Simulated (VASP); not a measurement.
# HoAl2Ge2: structure and properties in VASP, part 4 of 4

What structure does HoAl2Ge2 take at this level, and what are its properties? The start is a computed cell from the Materials Project.

VASP 6.6.1, plane waves and PAW; the level of theory is named at each step.

Still holding for the runs below: The k-mesh is coarse for a metal. DFT+U on an f shell has many metastable occupations, and no search among them was made.

So far. Step 2 (Magnetic order: ferromagnetic): The run ends ferromagnetic with a largest moment of 4.01 μB, and the mesh shows no gap. Step 7 (Full relaxation (r2SCAN + U)): It ends with a largest force of 0.004 eV/Å and a pressure of 0.00 GPa. The relaxed cell has a = 4.245, c = 6.566 Å (conventional setting).

### 8. Single point with fields (r2SCAN + U)

Level of this step: r2SCAN, DFT+U (Ho f 6 eV), spin-polarised from a ferromagnetic start (one magnetic atom a cell); plane waves and PAW (Ho, Al, Ge_d) (VASP).

The relaxed cell gets a fresh self-consistent run, on a basis set for its own volume, to fix the density and to check the remaining stress.

File INCAR:

```
SYSTEM = HoAl2Ge2
PREC = Accurate
ENCUT = 450
EDIFF = 1E-06
NELM = 150
ISMEAR = 1
SIGMA = 0.2
LREAL = .FALSE.
ALGO = Normal
METAGGA = R2SCAN
LASPH = .TRUE.
NBANDS = 39
ISPIN = 2
MAGMOM = 4 0 0 0 0
LDAU = .TRUE.
LDAUTYPE = 2
LDAUL = 3 -1 -1
LDAUU = 6 0 0
LDAUJ = 0 0 0
LDAUPRINT = 1
LMAXMIX = 6
AMIX = 0.2
BMIX = 1E-04
AMIX_MAG = 0.8
BMIX_MAG = 1E-04
LORBIT = 11
LWAVE = .FALSE.
LCHARG = .TRUE.
ISIF = 2
LELF = .TRUE.
LVHAR = .TRUE.
```

File POSCAR:

```
HoAl2Ge2
1.0
    4.2446352754      0.0000000000      0.0000000000
   -2.1223176377      3.6759619783      0.0000000000
    0.0000000000      0.0000000000      6.5655802949
Ho Al Ge
1 2 2
Direct
    0.0000000000      0.0000000000      0.5000000000
    0.3333333300      0.6666666700      0.1449430580
    0.6666666700      0.3333333300      0.8550569420
    0.3333333300      0.6666666700      0.7581578305
    0.6666666700      0.3333333300      0.2418421695
```

File KPOINTS:

```
Automatic mesh
0
Gamma
5 5 3
0 0 0
```

Potentials, in the order of the species: Ho, Al and Ge_d (PBE family, release 64).

Command:

```
mpirun -np 8 vasp_std
```

The program printed:

```text
[banner, memory and clock lines left out]
running    8 mpi-ranks, on    1 nodes
[...]
[... a notice as in an earlier step ...]

 [... a notice as in an earlier step ...]

 LDA part: xc-table for (None), standard interpolation
|                                                                             |
|           W    W    AA    RRRRR   N    N  II  N    N   GGGG   !!!           |
|           W    W   A  A   R    R  NN   N  II  NN   N  G    G  !!!           |
|           W    W  A    A  R    R  N N  N  II  N N  N  G       !!!           |
|           W WW W  AAAAAA  RRRRR   N  N N  II  N  N N  G  GGG   !            |
|           WW  WW  A    A  R   R   N   NN  II  N   NN  G    G                |
|           W    W  A    A  R    R  N    N  II  N    N   GGGG   !!!           |
|                                                                             |
|     The number of bands has been changed from the values supplied in        |
|     The orbitals not found in the WAVECAR file will be initialized with     |
|     random numbers, which is usually adequate. For correlated               |
|     calculations, however, you should redo the groundstate calculation.     |
|     I found NBANDS = 39. Now, NBANDS = 40.                                  |
|                                                                             |

 POSCAR, INCAR and KPOINTS ok, starting setup
[...]
entering main loop
       N       E                     dE             d eps       ncg     rms          rms(c)
DAV:   1     0.395794776655E+03    0.39579E+03   -0.21628E+04  2800   0.529E+03
DAV:   2     0.192562355300E+02   -0.37654E+03   -0.35212E+03  2504   0.949E+02
DAV:   3    -0.685003432567E+02   -0.87757E+02   -0.85698E+02  2248   0.206E+02
DAV:   4    -0.784162039748E+02   -0.99159E+01   -0.97437E+01  3256   0.683E+01
[...]
DAV:   8    -0.769138613773E+02   -0.20316E+01   -0.75852E+00  3400   0.542E+01    0.379E+01
DAV:   9    -0.759867222314E+02    0.92714E+00   -0.63187E+00  3056   0.521E+01    0.203E+01
DAV:  10    -0.801330154608E+02   -0.41463E+01   -0.11197E+01  3328   0.398E+01    0.189E+01
[... 130 further cycles ...]
DAV: 141    -0.804938519910E+02    0.69268E-02   -0.32895E-03  2544   0.845E+00    0.375E-01
DAV: 142    -0.804992472072E+02   -0.53952E-02   -0.16277E-03  2560   0.524E+00    0.413E-01
DAV: 143    -0.805005020317E+02   -0.12548E-02   -0.41681E-04  2672   0.309E+00    0.459E-01
DAV: 144    -0.805011533746E+02   -0.65134E-03   -0.16835E-04  3192   0.142E+00    0.479E-01
[...]
DAV: 148    -0.805013608795E+02   -0.21420E-03   -0.51801E-05  2832   0.252E-01    0.545E-01
DAV: 149    -0.805013927189E+02   -0.31839E-04   -0.12303E-05  2808   0.146E-01    0.540E-01
DAV: 150    -0.805009616491E+02    0.43107E-03   -0.49388E-05  2520   0.109E+00
 [... a notice as in an earlier step ...]

   1 F= -.80500962E+02 E0= -.80500891E+02  d E =-.212429E-03  mag=     4.1014
```

The job ended after 8.6 min (8 MPI ranks of Intel Xeon Platinum 8259CL at 2.50GHz (Skylake/Cascade Lake), shared host; peak memory 1.2 GiB).

Parts of OUTCAR (step 8):

```text
atom =   1  type =  1  l = 3

 onsite density matrix

spin component  1

  0.9951  0.0000  0.0000  0.0005 -0.0000 -0.0000  0.0000
  0.0000  0.9952 -0.0000  0.0000  0.0008 -0.0000  0.0000
  0.0000 -0.0000  0.9945 -0.0000  0.0000  0.0008  0.0000
  0.0005  0.0000 -0.0000  0.9947  0.0000  0.0000 -0.0000
 -0.0000  0.0008  0.0000  0.0000  0.9945  0.0000  0.0000
 -0.0000 -0.0000  0.0008  0.0000  0.0000  0.9952  0.0000
  0.0000  0.0000  0.0000 -0.0000  0.0000  0.0000  0.9940

spin component  2

  0.0046  0.0000  0.0000  0.0013  0.0000 -0.0000 -0.0000
  0.0000  0.1427  0.0000  0.0000 -0.3379 -0.0000 -0.0000
  0.0000  0.0000  0.8544 -0.0000  0.0000 -0.3379  0.0000
  0.0013  0.0000 -0.0000  0.0020  0.0000  0.0000 -0.0000
  0.0000 -0.3379  0.0000  0.0000  0.8544 -0.0000  0.0000
 -0.0000 -0.0000 -0.3379  0.0000 -0.0000  0.1427 -0.0000
 -0.0000 -0.0000  0.0000 -0.0000  0.0000 -0.0000  0.9919

 occupancies and eigenvectors

  o =  0.0015  v =  0.0000  0.0000  0.0000  0.0000  0.0000  0.0000  0.0000  0.3807  0.0000 -0.0000 -0.9247  0.0000  0.0000  0.0000      0.0000  0.0000  0.0000  0.0000  0.0000  0.0000  0.0000  0.0000  0.0000  0.0000  0.0000  0.0000  0.0000  0.0000
  o =  0.0052  v =  0.0000  0.0000  0.0000  0.0000  0.0000  0.0000  0.0000  0.9247 -0.0000 -0.0000  0.3807 -0.0000 -0.0000  0.0000      0.0000  0.0000  0.0000  0.0000  0.0000  0.0000  0.0000  0.0000  0.0000  0.0000  0.0000  0.0000  0.0000  0.0000
  o =  0.0078  v =  0.0000  0.0000  0.0000  0.0000  0.0000  0.0000  0.0000 -0.0000 -0.0409 -0.3704 -0.0000 -0.0163 -0.9278  0.0000      0.0000  0.0000  0.0000  0.0000  0.0000  0.0000  0.0000  0.0000  0.0000  0.0000  0.0000  0.0000  0.0000  0.0000
  o =  0.0078  v =  0.0000  0.0000  0.0000  0.0000  0.0000  0.0000  0.0000  0.0000 -0.9278  0.0163  0.0000 -0.3704  0.0409  0.0000      0.0000  0.0000  0.0000  0.0000  0.0000  0.0000  0.0000  0.0000  0.0000  0.0000  0.0000  0.0000  0.0000  0.0000
  o =  0.9892  v =  0.0000  0.0000  0.0000  0.0000  0.0000  0.0000  0.0000  0.0000  0.3707  0.0002 -0.0000 -0.9287 -0.0001  0.0000      0.0000  0.0000  0.0000  0.0000  0.0000  0.0000  0.0000  0.0000  0.0000  0.0000  0.0000  0.0000  0.0000  0.0000
  o =  0.9892  v =  0.0000  0.0000  0.0000  0.0000  0.0000  0.0000  0.0000  0.0000 -0.0001  0.9287 -0.0000  0.0002 -0.3707 -0.0000      0.0000  0.0000  0.0000  0.0000  0.0000  0.0000  0.0000  0.0000  0.0000  0.0000  0.0000  0.0000  0.0000  0.0000
  o =  0.9919  v =  0.0000  0.0000  0.0000  0.0000  0.0000  0.0000  0.0000  0.0000  0.0000 -0.0000  0.0000 -0.0000  0.0000 -1.0000      0.0000  0.0000  0.0000  0.0000  0.0000  0.0000  0.0000  0.0000  0.0000  0.0000  0.0000  0.0000  0.0000  0.0000
[...]
o =  0.9954  v = -0.8370  0.0000  0.0000 -0.5472  0.0000  0.0000  0.0000  0.0000  0.0000  0.0000  0.0000  0.0000  0.0000  0.0000      0.0000  0.0000  0.0000  0.0000  0.0000  0.0000  0.0000  0.0000  0.0000  0.0000  0.0000  0.0000  0.0000  0.0000
  o =  0.9958  v = -0.0000  0.8290 -0.0006 -0.0000  0.5592 -0.0009  0.0000  0.0000  0.0000  0.0000  0.0000  0.0000  0.0000  0.0000      0.0000  0.0000  0.0000  0.0000  0.0000  0.0000  0.0000  0.0000  0.0000  0.0000  0.0000  0.0000  0.0000  0.0000
  o =  0.9958  v = -0.0000 -0.0009 -0.5592 -0.0000 -0.0006 -0.8290 -0.0000  0.0000  0.0000  0.0000  0.0000  0.0000  0.0000  0.0000      0.0000  0.0000  0.0000  0.0000  0.0000  0.0000  0.0000  0.0000  0.0000  0.0000  0.0000  0.0000  0.0000  0.0000

 spin component 1
 k-point     1 :       0.0000    0.0000    0.0000
  band No.  band energies     occupation
    ...
     25       3.2734      1.00000
     26       3.2734      1.00000
     27       5.2619      1.00000
     28       5.5967      1.00000
     29       5.5967      1.00000
     30       6.6826     -0.02752
     31       6.6913     -0.02554
     32       6.6913     -0.02554
     33       6.8743     -0.00137
     34       7.7792     -0.00000
    ...

 k-point     2 :       0.2000    0.0000    0.0000
  band No.  band energies     occupation
    ...
     26       3.0450      1.00000
     27       3.1116      1.00000
     28       4.4198      1.00000
     29       4.8583      1.00000
     30       5.7807      1.00009
     31       7.3630     -0.00000
     32       7.5454     -0.00000
     33       7.7917     -0.00000
     34       8.4634     -0.00000
     35       8.8601     -0.00000
    ...

  Total        0.1191602      0.1191602      0.0494209     -0.0000000     -0.0000000      0.0000000
  in kB        1.8636200      1.8636200      0.7729236     -0.0000000     -0.0000000      0.0000000
  external PRESSURE =       1.5000546 kB  Pullay stress =       0.0000000 kB

 POSITION                                       TOTAL-FORCE (eV/Angst)
 -----------------------------------------------------------------------------------
      0.00000      0.00000      3.28279         0.000000      0.000000      0.000000
     -0.00000      2.45064      0.95164         0.000000      0.000000      0.000895
      2.12232      1.22532      5.61395         0.000000      0.000000     -0.000895
     -0.00000      2.45064      4.97775        -0.000000      0.000000      0.017524
      2.12232      1.22532      1.58783        -0.000000      0.000000     -0.017524
 -----------------------------------------------------------------------------------
    total drift:                               -0.000000     -0.000000      0.000000

  FREE ENERGIE OF THE ION-ELECTRON SYSTEM (eV)
  ---------------------------------------------------
  free  energy   TOTEN  =       -80.5009616491 eV

  energy  without entropy=      -80.5007492199  energy(sigma->0) =      -80.50089084

 magnetization (x)
# of ion       s       p       d       f       tot
--------------------------------------------------
    1        0.004  -0.042   0.077   3.969   4.008
    2       -0.003  -0.003   0.000   0.000  -0.006
    3       -0.003  -0.003   0.000   0.000  -0.006
    4       -0.005  -0.016   0.002   0.000  -0.019
    5       -0.005  -0.016   0.002   0.000  -0.019
--------------------------------------------------
tot         -0.011  -0.081   0.080   3.969   3.958

[... 3 parts as in an earlier step ...]

[... 21 further parts left out ...]
[key lines of the parts left out:]
E-fermi :   6.3820
```

The electronic loop ended without reaching EDIFF, so its numbers are not used.

At the end rms(c) stands at 5e-02, with no steady fall over the second half of the cycles shown.

### 9. Summary of results

```yaml
relaxed_volume: 20.49 Å³/atom
relaxed_conventional_cell_a_b_c: 4.245, 4.245, 6.566 Å; angles 90.0, 90.0, 120.0°
space_group_after_relaxing_within_0p02_a: P-3m1 (No. 164)
```

In words: With r2SCAN + U, HoAl2Ge2 relaxes to 20.49 Å³/atom in space group P-3m1. Not obtained: magnetic order: antiferromagnetic, q = (0, 0, 1/2), because the run hit its time limit. Not obtained: magnetic order: antiferromagnetic, q = (1/2, 1/2, 1/2), because the run hit its time limit. Not obtained: magnetic order: antiferromagnetic, q = (1/2, 1/2, 0), because the run hit its time limit. Not obtained: single point with fields (r2SCAN + U), because the run did not converge. Spin-orbit coupling is left out, and with elements this heavy it would split and shift bands near the Fermi level. The k-sampling is coarse for a metal, so the Fermi level, moments, pressures and the shape of the cell carry errors. Only the typed magnetic starts were tried, so the magnetic ground state may differ and with it the other results. The runs after the search are ferromagnetic, while the crystal orders antiferromagnetically, so what depends on the order belongs to another state. No search among competing phases was made, and a listed structure need not be the one stable at ambient conditions. All values are for a static lattice at zero temperature.

[Lines on the potential files, build, host, timing and source positions are cut from VASP's logs without a mark.]

[Logs are printed without paths, hosts, clocks, repeated set-up lines and the standing remarks that a program may print on its own settings, such as how far it seeks lower states.]

[Hosts, paths, dates, database ids (printed as entryN), source tags and the programs' standing remarks are cut or masked in the printed files.]

[A measured line is paired with the nearest computed mode of its activity, which favours agreement.]

[In band tables of VASP the shares of atoms and orbitals are scaled to a sum of 1 inside the atoms' spheres.]
